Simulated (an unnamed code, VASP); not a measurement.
# Cross-check of CuF2 (CuF2 monolayer) between VASP and the unnamed code, part 3 of 3

One calculation is typed for both programs; each brings its own data sets. How far apart do they land? The cell is taken from a series of runs on this material, whose earlier steps may have relaxed, scaled, displaced or heated it; both programs get it as it stands.

VASP 6.6.1 and the unnamed code.

So far: Starting point; the unnamed code: single point, LDA, DFT+U, pair 1; VASP: single point, LDA, DFT+U, pair 1; Differences; Further runs; the unnamed code: single point, LDA, DFT+U, pair 2.

### Step 7. VASP: single point, LDA, DFT+U, pair 2

Level of this step: LDA, DFT+U (Cu d 7.5 eV), spin-polarised from a ferromagnetic start; plane waves and PAW (Cu, F) (VASP).

The same cell, functional (in two slightly different forms), mesh and smearing now go to VASP, with its own data sets.

The input, INCAR:

```
SYSTEM = CuF2
PREC = Accurate
ENCUT = 520
EDIFF = 1E-06
NELM = 200
ISMEAR = -1
SIGMA = 0.05
LREAL = .FALSE.
ALGO = Normal
GGA = PW92
NBANDS = 36
ISPIN = 2
MAGMOM = 0.79 0.79 0.08 0.08 0.08 0.08
LDAU = .TRUE.
LDAUTYPE = 2
LDAUL = 2 -1
LDAUU = 7.5 0
LDAUJ = 0 0
LDAUPRINT = 1
LASPH = .TRUE.
LMAXMIX = 4
LORBIT = 11
LWAVE = .FALSE.
LCHARG = .FALSE.
ISIF = 2
GGA_COMPAT = .FALSE.
KPAR = 2
```

The input, POSCAR:

```
CuF2
1.0
    3.7327980000      3.7327980000      0.0000000000
    0.0000000000      7.4655960000      0.0000000000
    0.0000000000      0.0000000000     15.0000000000
Cu F
2 4
Direct
    0.0000000000      0.0000000000      0.5000000000
    0.0000000000      0.5000000000      0.5000000000
    0.5000000000      0.7500000000      0.5000000000
    0.5000000000      0.2500000000      0.5000000000
    0.0000000000      0.2500000000      0.5000000000
    0.0000000000      0.7500000000      0.5000000000
```

The input, KPOINTS:

```
Automatic mesh
0
Gamma
9 9 1
0 0 0
```

The projector-augmented-wave data sets are Cu and F (LDA family, release 64).

Command:

```sh
$ mpirun -np 2 vasp_std
```

Numbers of over 12 decimals in the logs are rounded to 6 here.

What it wrote:

```text
[banner, memory and clock lines left out]
running    2 mpi-ranks, on    1 nodes
[...]
[... a notice as in an earlier step ...]

 LDA part: xc-table for (Slater(with rela. corr.)+PW92), standard interpolation
 POSCAR, INCAR and KPOINTS ok, starting setup
[...]
entering main loop
       N       E                     dE             d eps       ncg     rms          rms(c)
DAV:   1     0.546448483036E+03    0.54645E+03   -0.19036E+04  2160   0.113E+03
DAV:   2     0.798018780516E+02   -0.46665E+03   -0.41868E+03  2768   0.299E+02
DAV:   3    -0.203547363803E+02   -0.10016E+03   -0.97738E+02  2636   0.166E+02
DAV:   4    -0.252878554989E+02   -0.49331E+01   -0.49195E+01  2844   0.507E+01
[...]
DAV:  24    -0.231122212409E+02   -0.14201E-05   -0.10025E-07  1568   0.354E-03    0.320E-04
DAV:  25    -0.231122227101E+02   -0.14692E-05   -0.61548E-08  1504   0.272E-03    0.307E-04
DAV:  26    -0.231122231117E+02   -0.40156E-06   -0.27754E-08  1560   0.190E-03
   1 F= -.23112223E+02 E0= -.23112223E+02  d E =-.407481E-09  mag=     2.0000
```

Parts of OUTCAR (step 7):

```text
  Total       -5.2585489     -5.2585489     -0.1732458      0.0000000      0.0000000     -0.0000000
  in kB      -20.1551608    -20.1551608     -0.6640230      0.0000000      0.0000000     -0.0000000
  external PRESSURE =     -13.6581149 kB  Pullay stress =       0.0000000 kB

 POSITION                                       TOTAL-FORCE (eV/Angst)
 -----------------------------------------------------------------------------------
      0.00000      0.00000      7.50000         0.000000     -0.000000     -0.000000
      0.00000      3.73280      7.50000         0.000000     -0.000000     -0.000000
      1.86640      7.46560      7.50000         0.000000      0.000000     -0.000000
      1.86640      3.73280      7.50000         0.000000     -0.000000     -0.000000
      0.00000      1.86640      7.50000        -0.000000     -0.000000      0.000000
      0.00000      5.59920      7.50000        -0.000000     -0.000000      0.000000
 -----------------------------------------------------------------------------------
    total drift:                                0.000000      0.000000      0.000000

  FREE ENERGIE OF THE ION-ELECTRON SYSTEM (eV)
  ---------------------------------------------------
  free  energy   TOTEN  =       -23.1122231117 eV

  energy  without entropy=      -23.1122231113  energy(sigma->0) =      -23.11222311

 magnetization (x)
# of ion       s       p       d       tot
------------------------------------------
    1        0.009   0.009   0.845   0.863
    2        0.009   0.009   0.845   0.863
    3        0.005   0.064   0.000   0.069
    4        0.005   0.064   0.000   0.069
    5        0.005   0.064   0.000   0.069
    6        0.005   0.064   0.000   0.069
--------------------------------------------------
tot          0.039   0.275   1.690   2.004

[... 3 further parts left out ...]
[key lines of the parts left out:]
E-fermi :  -5.2664
```

### Step 8. Side by side

What differs besides the data sets and the points named for the pairs above, as far as they apply: the data sets hold 66 valence electrons in the unnamed code (on its default PAW (the set named soft_2) files) and 50 in VASP. Total energies have different zeros and are not compared.

The two programs side by side:

```csv
quantity,unnamed code,VASP,difference
total moment (μB),2.00,2.00,0.00
moment on Cu1 (μB),0.79,0.86,-0.07
moment on Cu2 (μB),0.79,0.86,-0.07
moment on F3 (μB),0.09,0.07,+0.02
moment on F4 (μB),0.09,0.07,+0.02
moment on F5 (μB),0.09,0.07,+0.02
moment on F6 (μB),0.09,0.07,+0.02
```

Where the cell holds vacuum, a pressure given here is an average over it and none of the material.

### Step 9. The unnamed code: single point, LDA, DFT+U, pair 3

A single point takes one fixed geometry, so differences don't come from the geometry; what else differs is listed under the comparison.

The cell is taken from a series of runs on this material, whose earlier steps may have relaxed, scaled, displaced or heated it; both programs get it as it stands.

The input, input.yaml:

```yaml
crystal:
  lattice:
    - [3.732798, 0.0, 0.0]
    - [0.0, 7.465596, 0.0]
    - [0.0, 0.0, 15.0]
  atoms:
    - { symbol: Cu, position: [0.0, 0.0, 0.5], spin: 1.0 }
    - { symbol: Cu, position: [0.0, 0.5, 0.5], spin: 1.0 }
    - { symbol: F, position: [0.5, 0.0, 0.5] }
    - { symbol: F, position: [0.5, 0.5, 0.5] }
    - { symbol: F, position: [0.0, 0.25, 0.5] }
    - { symbol: F, position: [0.0, 0.75, 0.5] }
magnetization:
  spin_polarized: true
kpoints:
  mp_grid: { grid: [9, 5, 1] }
hamiltonian:
  xc: lda
  hubbard:
    sites:
      - { species: Cu, l: d, u_eff: 9.0 }
      - { site: 0, l: d, u_eff: 9.0, starting_ns: [{ spin: up, occupation_matrix: cu1_major }, { spin: down, occupation_matrix: cu1_minor }] }
      - { site: 1, l: d, u_eff: 9.0, starting_ns: [{ spin: up, occupation_matrix: cu1_major }, { spin: down, occupation_matrix: cu1_minor }] }
    projectors: ortho-atomic
    occupation_matrices:
      cu1_major:
        matrix:
          - [0.988, 0.0, 0.0, 0.0, 0.0]
          - [0.0, 0.996, 0.0, 0.0, 0.0]
          - [0.0, 0.0, 0.996, 0.0, 0.0]
          - [0.0, 0.0, 0.0, 0.992, 0.0]
          - [0.0, 0.0, 0.0, 0.0, 0.995]
      cu1_minor:
        matrix:
          - [0.987, 0.0, 0.0, 0.0, 0.0]
          - [0.0, 0.997, 0.0, 0.0, 0.0]
          - [0.0, 0.0, 0.997, 0.0, 0.0]
          - [0.0, 0.0, 0.0, 0.207, 0.0]
          - [0.0, 0.0, 0.0, 0.0, 0.996]
scf:
  occupations: { method: fermi_dirac, width: 0.05 }
output:
  eigenvalues: true
```

Command:

```sh
$ dft run input.yaml --threads 4 --pin off --max-ram 8192MiB --backend cpu --events-out ev --progress --plain --runs-dir out
```

What it wrote:

```text
[...]
Crystal: 6 atoms, lattice volume = 418.013 Å³
Basis set: ecut = 420 eV, 8143 PW (Γ)
Bands: 41, of which v1, the nominal top of the filled ones, is band 33 counted from 1 (32 counted from 0)
Symmetry: 16 space group operations
[...]
k-points: 15 of 45
[...]
Starting moments: Σ|m| = 2 μB on 2 of 6 sites
[...]
k-point 1 ↑: bands = [... 29 lower, -7.0577, -6.8962, -6.8959, -6.8310, -6.7206, -0.7093, 1.3521, 1.3705, ... 4 higher]
  k-point 2 ↑: bands = [... 29 lower, -7.0360, -7.0207, -6.9604, -6.7982, -6.7560, -0.1932, 0.5496, 1.5713, ... 4 higher]
  k-point 14 ↓: bands = [... 29 lower, -6.6950, -6.4009, -6.2251, -2.4601, -1.9275, 2.2451, 2.5646, 2.6466, ... 4 higher]
Occupation matrices written to <dir>
[key lines of the parts left out:]
SCF converged after 15 iterations
Magnetization: 2.0000 μB (34.0000 up, 32.0000 down)
Free energy (F): -16279.808132 eV
Fermi energy:    -4.664800 eV
```

Run time: 12 s. Hardware: 4 threads of Arm Neoverse V2, shared host; peak memory 0.97 GiB.

### Step 10. VASP: single point, LDA, DFT+U, pair 3

The same cell, functional (in two slightly different forms), mesh and smearing now go to VASP, with its own data sets.

INCAR: that of step 7 with these lines changed.

```diff
@@ -12,3 +12,3 @@
 ISPIN = 2
-MAGMOM = 0.79 0.79 0.08 0.08 0.08 0.08
+MAGMOM = 0.81 0.81 0.08 0.08 0.08 0.08
 LDAU = .TRUE.
@@ -16,3 +16,3 @@
 LDAUL = 2 -1
-LDAUU = 7.5 0
+LDAUU = 9 0
 LDAUJ = 0 0
```

The input, POSCAR:

```
CuF2
1.0
    3.7327980000      0.0000000000      0.0000000000
    0.0000000000      7.4655960000      0.0000000000
    0.0000000000      0.0000000000     15.0000000000
Cu F
2 4
Direct
    0.0000000000      0.0000000000      0.5000000000
    0.0000000000      0.5000000000      0.5000000000
    0.5000000000      0.0000000000      0.5000000000
    0.5000000000      0.5000000000      0.5000000000
    0.0000000000      0.2500000000      0.5000000000
    0.0000000000      0.7500000000      0.5000000000
```

The input, KPOINTS:

```
Automatic mesh
0
Gamma
9 5 1
0 0 0
```

Command:

```sh
$ mpirun -np 2 vasp_std
```

What it wrote:

```text
[... set-up lines as in an earlier step ...]
 entering main loop
       N       E                     dE             d eps       ncg     rms          rms(c)
DAV:   1     0.544804963437E+03    0.54480E+03   -0.19117E+04  2160   0.113E+03
DAV:   2     0.772015567912E+02   -0.46760E+03   -0.42706E+03  2824   0.299E+02
DAV:   3    -0.191689229898E+02   -0.96370E+02   -0.94183E+02  2584   0.165E+02
DAV:   4    -0.240215734923E+02   -0.48527E+01   -0.48388E+01  2772   0.508E+01
[...]
DAV:  24    -0.227736745917E+02   -0.29109E-05   -0.28236E-07  1488   0.467E-03    0.489E-04
DAV:  25    -0.227736759622E+02   -0.13705E-05   -0.91523E-08  1512   0.398E-03    0.368E-04
DAV:  26    -0.227736767815E+02   -0.81928E-06   -0.38795E-08  1488   0.284E-03
   1 F= -.22773677E+02 E0= -.22773677E+02  d E =-.489510E-10  mag=     2.0000
```

Hardware: 2 MPI ranks of Intel Xeon Platinum 8488C (Sapphire Rapids), shared host.

OUTCAR, selected parts (step 10):

```text
  Total       -5.7060369     -5.7058655     -0.1709752     -0.0000000      0.0000000      0.0000000
  in kB      -21.8703094    -21.8696525     -0.6553199     -0.0000000      0.0000000      0.0000000
  external PRESSURE =     -14.7984272 kB  Pullay stress =       0.0000000 kB

 POSITION                                       TOTAL-FORCE (eV/Angst)
 -----------------------------------------------------------------------------------
      0.00000      0.00000      7.50000        -0.000000     -0.000000     -0.000000
      0.00000      3.73280      7.50000        -0.000000      0.000000     -0.000000
      1.86640      0.00000      7.50000         0.000000     -0.000000      0.000000
      1.86640      3.73280      7.50000         0.000000     -0.000000      0.000000
      0.00000      1.86640      7.50000        -0.000000      0.000000     -0.000000
      0.00000      5.59920      7.50000        -0.000000      0.000000     -0.000000
 -----------------------------------------------------------------------------------
    total drift:                                0.000000      0.000000      0.000000

  FREE ENERGIE OF THE ION-ELECTRON SYSTEM (eV)
  ---------------------------------------------------
  free  energy   TOTEN  =       -22.7736767815 eV

  energy  without entropy=      -22.7736767815  energy(sigma->0) =      -22.77367678

 magnetization (x)
# of ion       s       p       d       tot
------------------------------------------
    1        0.008   0.009   0.870   0.887
    2        0.008   0.009   0.870   0.887
    3        0.005   0.054   0.000   0.059
    4        0.005   0.054   0.000   0.059
    5        0.005   0.054   0.000   0.059
    6        0.005   0.054   0.000   0.059
--------------------------------------------------
tot          0.034   0.235   1.741   2.010

[... 2 parts as in an earlier step ...]

[... 1 further part left out ...]
[key lines of the parts left out:]
E-fermi :  -5.4264
```

### Step 11. Side by side

What differs besides the data sets and the points named for the pairs above, as far as they apply: the data sets hold 66 valence electrons in the unnamed code (on its default PAW (the set named soft_2) files) and 50 in VASP. Total energies have different zeros and are not compared.

Both answers:

| quantity | unnamed code | VASP | difference |
| --- | --- | --- | --- |
| total moment (μB) | 2.00 | 2.00 | 0.00 |
| moment on Cu1 (μB) | 0.81 | 0.89 | -0.08 |
| moment on Cu2 (μB) | 0.81 | 0.89 | -0.08 |
| moment on F3 (μB) | 0.08 | 0.06 | +0.02 |
| moment on F4 (μB) | 0.08 | 0.06 | +0.02 |
| moment on F5 (μB) | 0.08 | 0.06 | +0.02 |
| moment on F6 (μB) | 0.08 | 0.06 | +0.02 |

Where the cell holds vacuum, a pressure given here is an average over it and none of the material.

### Step 12. What came out

```
difference in gap on the k mesh (single point, LDA, DFT+U, pair 1) : -0.56 eV
difference in total moment (single point, LDA, DFT+U, pair 2)      : -1.0e-5 μB
difference in total moment (single point, LDA, DFT+U, pair 3)      : 0 μB
```

In words: The difference in gap on the k mesh is -0.56 eV (single point, LDA, DFT+U, pair 1). The data sets hold unlike numbers of valence electrons (66 in the unnamed code and 50 in VASP), so part of the differences may come from the potentials. Single point, LDA, DFT+U, pair 1, VASP with the data sets Cu_sv_GW and F and a cutoff of 610 eV: the difference in gap on the k mesh goes from -0.56 to -1.1 eV; the difference in moment on Cu1 goes from -0.064 to -0.083 μB; the difference in moment on Cu2 goes from 0.064 to 0.083 μB; the difference in moment on F3 goes from 0.012 to 0.017 μB; the difference in moment on F4 goes from -0.012 to -0.017 μB. Pairs 1 and 3 hold one cell, so they aren't independent. 2 further pairs of this series are not shown here. How closely two codes agree says nothing of how well the functional describes the real material.

[Lines on the potential files, build, host, timing and source positions are cut from VASP's logs without a mark.]

[Logs are printed without paths, hosts, clocks, repeated set-up lines and the standing remarks that a program may print on its own settings, such as how far it seeks lower states.]

[Hosts, paths, dates, database ids (printed as entryN), source tags and the programs' standing remarks are cut or masked in the printed files.]

[VASP runs that did not converge can be left out without a line of their own.]
